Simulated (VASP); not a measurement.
# A slab model of a single sheet of Al2ZnS4

Aim: model a single sheet of Al2ZnS4 by a slab and find how far its highest filled level lies below the vacuum.

Main program and level: VASP 6.6.1; PBEsol; plane waves and PAW (S, Al, Zn).

### 1. Starting point

The cell holds 7 atoms: 4 S, 2 Al and 1 Zn. Cell: a = 3.685 Å, b = 3.685 Å, c = 23.997 Å, α = 90.0°, β = 90.0°, γ = 120.0°. It derives from Al2ZnS4. 1 sheet cut from a layered arrangement of the crystal. Vacuum lies along c.

### 2. Surface relaxation

All atoms relax at the fixed cell.

INCAR

```
SYSTEM = Al2ZnS4
PREC = Normal
ENCUT = 300
EDIFF = 1E-05
NELM = 120
ISMEAR = 0
SIGMA = 0.05
LREAL = .FALSE.
ALGO = Fast
GGA = PS
NBANDS = 28
LORBIT = 11
LWAVE = .FALSE.
LCHARG = .FALSE.
KPAR = 4
IBRION = 2
NSW = 40
ISIF = 2
EDIFFG = -0.03
POTIM = 0.4
MAXMIX = 40
IDIPOL = 3
LDIPOL = .TRUE.
DIPOL = 0.5 0.5 0.5
```

POSCAR

```
Al2ZnS4
1.0
    3.6848735720      0.0000000000      0.0000000000
   -1.8424367860      3.1911941230      0.0000000000
    0.0000000000      0.0000000000     23.9971466328
S Al Zn
4 2 1
Direct
    0.0000000000      0.0000000000      0.6874628420
    0.6666666670      0.3333333330      0.5566536030
    0.0000000000      0.0000000000      0.4507597440
    0.6666666670      0.3333333330      0.3125371580
    0.6666666670      0.3333333330      0.6504040760
    0.3333333330      0.6666666670      0.4982105460
    0.0000000000      0.0000000000      0.3427260130
```

KPOINTS

```
Automatic mesh
0
Gamma
9 9 1
0 0 0
```

PAW data sets: S, Al and Zn (PBE family, release 64).

Launch:

```
$ mpirun -np 4 vasp_std
```

Output:

```text
[banner, memory and clock lines left out]
running    4 mpi-ranks, on    1 nodes
 distrk:  each k-point on    1 cores,    4 groups
 distr:  one band on    1 cores,    1 groups

 POSCAR found type information on POSCAR S AlZn
 POSCAR found :  3 types and       7 ions
|                                                                             |
|               ----> ADVICE to this user running VASP <----                  |
|                                                                             |
|     You enforced a specific xc type in the INCAR file but a different       |
|     [... a line on the potential file left out ...]
|     I HOPE YOU KNOW WHAT YOU ARE DOING!                                     |
|                                                                             |

 LDA part: xc-table for (Slater+PW92), standard interpolation
 POSCAR, INCAR and KPOINTS ok, starting setup
 FFT: planning ... GRIDC
 FFT: planning ... GRID_SOFT
 FFT: planning ... GRID
 WAVECAR not read
 entering main loop
       N       E                     dE             d eps       ncg     rms          rms(c)
DAV:   1     0.213788120337E+03    0.21379E+03   -0.12746E+04   720   0.811E+02
DAV:   2    -0.865790512108E+01   -0.22245E+03   -0.21667E+03   868   0.215E+02
DAV:   3    -0.342112221627E+02   -0.25553E+02   -0.25395E+02   796   0.784E+01
DAV:   4    -0.350895053268E+02   -0.87828E+00   -0.87689E+00   960   0.157E+01
DAV:   5    -0.351111410003E+02   -0.21636E-01   -0.21628E-01   860   0.225E+00    0.122E+01
RMM:   6    -0.335285382206E+02    0.15826E+01   -0.31603E+00   674   0.907E+00    0.953E+00
RMM:   7    -0.339570587077E+02   -0.42852E+00   -0.11658E+00   672   0.486E+00    0.409E+00
RMM:   8    -0.334068151385E+02    0.55024E+00   -0.61527E-01   677   0.342E+00    0.114E+00
RMM:   9    -0.333834119568E+02    0.23403E-01   -0.86450E-02   681   0.188E+00    0.648E-01
RMM:  10    -0.333795829695E+02    0.38290E-02   -0.54710E-02   674   0.101E+00    0.309E-01
RMM:  11    -0.333811821263E+02   -0.15992E-02   -0.10166E-02   694   0.487E-01    0.383E-01
RMM:  12    -0.333790074263E+02    0.21747E-02   -0.22339E-03   825   0.223E-01    0.153E-01
RMM:  13    -0.333787711065E+02    0.23632E-03   -0.43798E-04   686   0.900E-02    0.204E-01
RMM:  14    -0.333791589458E+02   -0.38784E-03   -0.42856E-04   675   0.127E-01    0.101E-01
RMM:  15    -0.333792302265E+02   -0.71281E-04   -0.19108E-04   686   0.817E-02    0.907E-02
RMM:  16    -0.333786175109E+02    0.61272E-03   -0.87779E-05   599   0.380E-02    0.437E-02
RMM:  17    -0.333786234750E+02   -0.59641E-05   -0.18938E-05   457   0.182E-02
   1 F= -.33378623E+02 E0= -.33377461E+02  d E =-.333786E+02
 curvature:   0.00 expect dE= 0.000E+00 dE for cont linesearch  0.000E+00
 trial: gam= 0.00000 g(F)=  0.238E-01 g(S)=  0.000E+00 ort = 0.000E+00 (trialstep = 0.100E+01)
 search vector abs. value=  0.238E-01
 bond charge predicted
       N       E                     dE             d eps       ncg     rms          rms(c)
DAV:   1    -0.333925728914E+02   -0.13955E-01   -0.96797E-01   776   0.515E+00    0.734E-01
RMM:   2    -0.334266754595E+02   -0.34103E-01   -0.40668E-02   673   0.107E+00    0.122E+00
RMM:   3    -0.333972667397E+02    0.29409E-01   -0.10363E-02   694   0.533E-01    0.658E-01
RMM:   4    -0.334011494921E+02   -0.38828E-02   -0.23409E-03   694   0.284E-01    0.624E-01
RMM:   5    -0.333958458444E+02    0.53036E-02   -0.10926E-03   695   0.180E-01    0.308E-01
RMM:   6    -0.333957031656E+02    0.14268E-03   -0.52552E-04   695   0.124E-01    0.824E-02
RMM:   7    -0.333961429564E+02   -0.43979E-03   -0.13891E-04   672   0.591E-02    0.189E-01
RMM:   8    -0.333957845846E+02    0.35837E-03   -0.13886E-04   672   0.516E-02    0.496E-02
RMM:   9    -0.333957524602E+02    0.32124E-04   -0.29954E-05   481   0.269E-02    0.342E-02
RMM:  10    -0.333958068929E+02   -0.54433E-04   -0.20721E-05   457   0.197E-02    0.400E-02
RMM:  11    -0.333957684742E+02    0.38419E-04   -0.51274E-06   421   0.134E-02    0.172E-02
RMM:  12    -0.333957824053E+02   -0.13931E-04   -0.39892E-06   404   0.109E-02    0.211E-02
RMM:  13    -0.333957719660E+02    0.10439E-04   -0.24723E-06   394   0.809E-03    0.722E-03
RMM:  14    -0.333957736336E+02   -0.16676E-05   -0.85027E-07   262   0.450E-03
   2 F= -.33395774E+02 E0= -.33394027E+02  d E =-.171502E-01
[... from here on, the cycles between the ionic steps are left out ...]
   3 F= -.33399408E+02 E0= -.33397524E+02  d E =-.207849E-01
   4 F= -.33407607E+02 E0= -.33405714E+02  d E =-.819871E-02
   5 F= -.33412274E+02 E0= -.33410435E+02  d E =-.128656E-01
   6 F= -.33412566E+02 E0= -.33410705E+02  d E =-.131579E-01
   7 F= -.33413729E+02 E0= -.33411899E+02  d E =-.116314E-02
   8 F= -.33413765E+02 E0= -.33411927E+02  d E =-.119828E-02
   9 F= -.33413825E+02 E0= -.33411971E+02  d E =-.125899E-02
  10 F= -.33413825E+02 E0= -.33411974E+02  d E =-.125829E-02
  11 F= -.33413837E+02 E0= -.33411997E+02  d E =-.127042E-02
 curvature:  -0.46 expect dE=-0.433E-04 dE for cont linesearch -0.244E-08
 trial: gam= 0.08699 g(F)=  0.946E-04 g(S)=  0.000E+00 ort = 0.301E-05 (trialstep = 0.160E+01)
 search vector abs. value=  0.108E-03
 bond charge predicted
       N       E                     dE             d eps       ncg     rms          rms(c)
DAV:   1    -0.334138883128E+02   -0.56039E-04   -0.80237E-03   688   0.379E-01    0.474E-02
RMM:   2    -0.334138144198E+02    0.73893E-04   -0.64894E-04   671   0.121E-01    0.135E-01
RMM:   3    -0.334138772140E+02   -0.62794E-04   -0.12988E-04   652   0.668E-02    0.385E-02
RMM:   4    -0.334139193389E+02   -0.42125E-04   -0.95009E-05   534   0.372E-02    0.176E-02
RMM:   5    -0.334139248026E+02   -0.54637E-05   -0.39295E-05   476   0.231E-02
  12 F= -.33413925E+02 E0= -.33412083E+02  d E =-.881387E-04
 trial-energy change:   -0.000088  1 .order   -0.000078   -0.000151   -0.000004
 step:   1.6447(harm=  1.6447)  dis= 0.00175  next Energy=   -33.413915 (dE=-0.780E-04)
 reached required accuracy - stopping structural energy minimisation
```

It took 86 s on 4 MPI ranks of Intel Xeon Platinum 8175M at 2.50GHz (Skylake/Cascade Lake), shared host; peak memory 0.79 GiB; 5 min of CPU time.

The logs omit lines about the potential files and the build; timing stands in the text.

From OUTCAR (step 2):

```text
ion  position               nearest neighbor table
   1  0.000  0.000  0.687-   5 2.31   5 2.31   5 2.31
   2  0.667  0.333  0.557-   5 2.25   6 2.55   6 2.55   6 2.55
   3  0.000  0.000  0.451-   6 2.41   6 2.41   6 2.41   7 2.59
   4  0.667  0.333  0.313-   7 2.25   7 2.25   7 2.25
   5  0.667  0.333  0.650-   2 2.25   1 2.31   1 2.31   1 2.31
   6  0.333  0.667  0.498-   3 2.41   3 2.41   3 2.41   2 2.55   2 2.55   2 2.55
   7  0.000  0.000  0.343-   4 2.25   4 2.25   4 2.25   3 2.59

  LATTYP: Found a hexagonal cell.
 ALAT       =     3.6848735720
 C/A-ratio  =     6.5123392062

 Subroutine GETGRP returns: Found  6 space group operations
 (whereof  6 operations were pure point group operations)

The static configuration has the point symmetry C_3v.

 Found     12 irreducible k-points:

   k-points           NKPTS =     12   k-points in BZ     NKDIM =     12   number of bands    NBANDS=     28

   dimension x,y,z NGX =    16 NGY =   16 NGZ =  108
   dimension x,y,z NGXF=    32 NGYF=   32 NGZF=  216

   ENCUT  =  300.0 eV  22.05 Ry    4.70 a.u.   5.20  5.20 33.89*2*pi/ulx,y,z

   NELECT =      42.0000    total number of electrons

 k-points in reciprocal lattice and weights: Automatic mesh
   0.00000000  0.00000000  0.00000000       0.012
   0.11111111  0.00000000  0.00000000       0.074
   0.22222222  0.00000000  0.00000000       0.074
   0.33333333  0.00000000  0.00000000       0.074
   0.44444444  0.00000000  0.00000000       0.074
   0.11111111  0.11111111  0.00000000       0.074
   0.22222222  0.11111111  0.00000000       0.148
   0.33333333  0.11111111  0.00000000       0.148
   0.44444444  0.11111111  0.00000000       0.074
   0.22222222  0.22222222  0.00000000       0.074
   0.33333333  0.22222222  0.00000000       0.148
   0.33333333  0.33333333  0.00000000       0.025

 dipolmoment           0.000000      0.000000     -0.215675 electrons x Angstroem

 average (electrostatic) potential at core
       1 -93.6129       2 -92.6920       3 -92.0938       4 -90.2678       5 -82.3948
       6 -81.7090       7 -38.0907

 E-fermi :   0.0384

 k-point     1 :       0.0000    0.0000    0.0000
  band No.  band energies     occupation
    ...
     15      -3.0367      2.00000
     16      -3.0367      2.00000
     17      -2.5707      2.00000
     18      -2.5707      2.00000
     19      -1.3415      2.00000
     20       0.1832      0.00004
     21       0.2355      0.00000
     22       0.2355      0.00000
     23       1.5482      0.00000
     24       2.0318      0.00000
    ...

 k-point     2 :       0.1111    0.0000    0.0000
  band No.  band energies     occupation
    ...
     17      -2.9852      2.00000
     18      -2.4918      2.00000
     19      -1.2291      2.00000
     20      -0.5425      2.00000
     21       0.0135      1.51931
     22       0.7519      0.00000
     23       1.9410      0.00000
     24       2.2330      0.00000
     25       2.6989      0.00000
     26       3.0409      0.00000
    ...

 k-point     3 :       0.2222    0.0000    0.0000
  band No.  band energies     occupation
    ...
     17      -3.4317      2.00000
     18      -2.5240      2.00000
     19      -1.9223      2.00000
     20      -1.0728      2.00000
     21      -0.4883      2.00000
     22       0.9025      0.00000
     23       1.5979      0.00000
     24       2.3599      0.00000
     25       3.3611      0.00000
     26       3.6934      0.00000
    ...

  Total       -1.9727899     -1.9727899     -0.3505641     -0.0000000      0.0000000      0.0000000
  in kB      -11.2009796    -11.2009796     -1.9904105     -0.0000000      0.0000000      0.0000000
  external PRESSURE =      -8.1307899 kB  Pullay stress =       0.0000000 kB

  energy-cutoff  :      300.00
  volume of cell :      282.19
      direct lattice vectors                 reciprocal lattice vectors
     3.684873572  0.000000000  0.000000000     0.271379731  0.156681161  0.000000000
    -1.842436786  3.191194123  0.000000000     0.000000000  0.313362322  0.000000000
     0.000000000  0.000000000 23.997146633     0.000000000  0.000000000  0.041671621

 POSITION                                       TOTAL-FORCE (eV/Angst)
 -----------------------------------------------------------------------------------
      0.00000      0.00000     16.50396        -0.000000      0.000000     -0.002500
      1.84244      1.06373     13.36707        -0.000000      0.000000      0.008672
      0.00000      0.00000     10.84230         0.000000      0.000000     -0.000195
      1.84244      1.06373      7.57726        -0.000000      0.000000      0.000773
      1.84244      1.06373     15.56995        -0.000000     -0.000000     -0.006582
     -0.00000      2.12746     11.93653         0.000000     -0.000000     -0.011270
      3.68487      0.00000      8.16304        -0.000000     -0.000000      0.011102
 -----------------------------------------------------------------------------------
    total drift:                               -0.000026     -0.000016     -0.006243

  FREE ENERGIE OF THE ION-ELECTRON SYSTEM (eV)
  ---------------------------------------------------
  free  energy   TOTEN  =       -33.4139248026 eV

  energy  without entropy=      -33.4102412910  energy(sigma->0) =      -33.41208305

 reached required accuracy - stopping structural energy minimisation

 vacuum level on the upper side and lower side of the slab         2.890         6.176

 total charge
# of ion       s       p       d       tot
------------------------------------------
    1        1.323   2.430   0.000   3.753
    2        1.325   2.435   0.000   3.760
    3        1.329   2.403   0.000   3.731
    4        1.320   2.422   0.000   3.742
    5        0.378   0.366   0.000   0.744
    6        0.344   0.317   0.000   0.661
    7        0.580   0.543   9.789  10.912
--------------------------------------------------
tot          6.600  10.914   9.789  27.303

[... 3 further parts left out ...]
```

The PAW data sets were made with PBE, which is usual practice but a small mismatch for other functionals. The run keeps the 6 symmetry operations of its start, so it cannot find a distortion of lower symmetry.

Step by step:

```
step  energy less that of the first step (eV)  largest force (eV/Å)
   1                                   0.0000                0.5067
   2                                  -0.0172                0.2891
   3                                  -0.0208                0.2741
   4                                  -0.0290                0.1899
   5                                  -0.0337                0.1555
   6                                  -0.0339                0.1175
   7                                  -0.0351                0.0305
   8                                  -0.0351                0.0414
   9                                  -0.0352                0.0334
  10                                  -0.0352                0.0326
  11                                  -0.0352                0.0304
  12                                  -0.0353                0.0113
```

The atoms that moved most (Å):

```
atom     dx     dy      dz  length
  S4  0.000  0.000   0.077   0.077
 Zn7  0.000  0.000  -0.061   0.061
 Al5  0.000  0.000  -0.038   0.038
  S3  0.000  0.000   0.025   0.025
 Al6  0.000  0.000  -0.019   0.019
  S2  0.000  0.000   0.009   0.009
  S1  0.000  0.000   0.007   0.007
```

The relaxed structure:

```cif
data_structure
_symmetry_space_group_name_H-M 'P 1'
_symmetry_Int_Tables_number 1
_cell_length_a 3.6849
_cell_length_b 3.6849
_cell_length_c 23.9971
_cell_angle_alpha 90.000
_cell_angle_beta 90.000
_cell_angle_gamma 120.000
_cell_volume 282.19
loop_
_atom_site_label
_atom_site_type_symbol
_atom_site_fract_x
_atom_site_fract_y
_atom_site_fract_z
_atom_site_occupancy
S1 S 0.00000 0.00000 0.68775 1
S2 S 0.66667 0.33333 0.55703 1
S3 S 0.00000 0.00000 0.45182 1
S4 S 0.66667 0.33333 0.31576 1
Al5 Al 0.66667 0.33333 0.64882 1
Al6 Al 0.33333 0.66667 0.49741 1
Zn7 Zn 0.00000 0.00000 0.34017 1
```

This step gave:

| Item | Value |
| --- | --- |
| electronic cycles | 90 |
| electrons | 42 |
| free energy (TOTEN) | -33.41 eV |
| energy at zero smearing | -33.41 eV |
| Fermi energy | 0.0384 eV |
| labelled metallic, from the levels on this mesh | yes |
| dipole moment | 0, 0, -0.2157 e·Å |

The run ended after 12 ionic steps, 0.035 eV below its first step, once the forces on the free atoms met EDIFFG = -0.03.

Only the dipole across the slab is computed (IDIPOL = 3); zeros along the plane are no results.

VASP counts the dipole in electrons times Å, so a positive number points the physical dipole along −c.

(Part 1 of 3 ends here.)

[Lines on the potential files, build, host, timing and source positions are cut from VASP's logs without a mark.]

[Logs are printed without paths, hosts, clocks, repeated set-up lines and the standing remarks that a program may print on its own settings, such as how far it seeks lower states.]

[Hosts, paths, dates, database ids (printed as entryN), source tags and the programs' standing remarks are cut or masked in the printed files.]

[In band tables of VASP the shares of atoms and orbitals are scaled to a sum of 1 inside the atoms' spheres.]

[Runs that stopped without an error message from VASP are left out.]
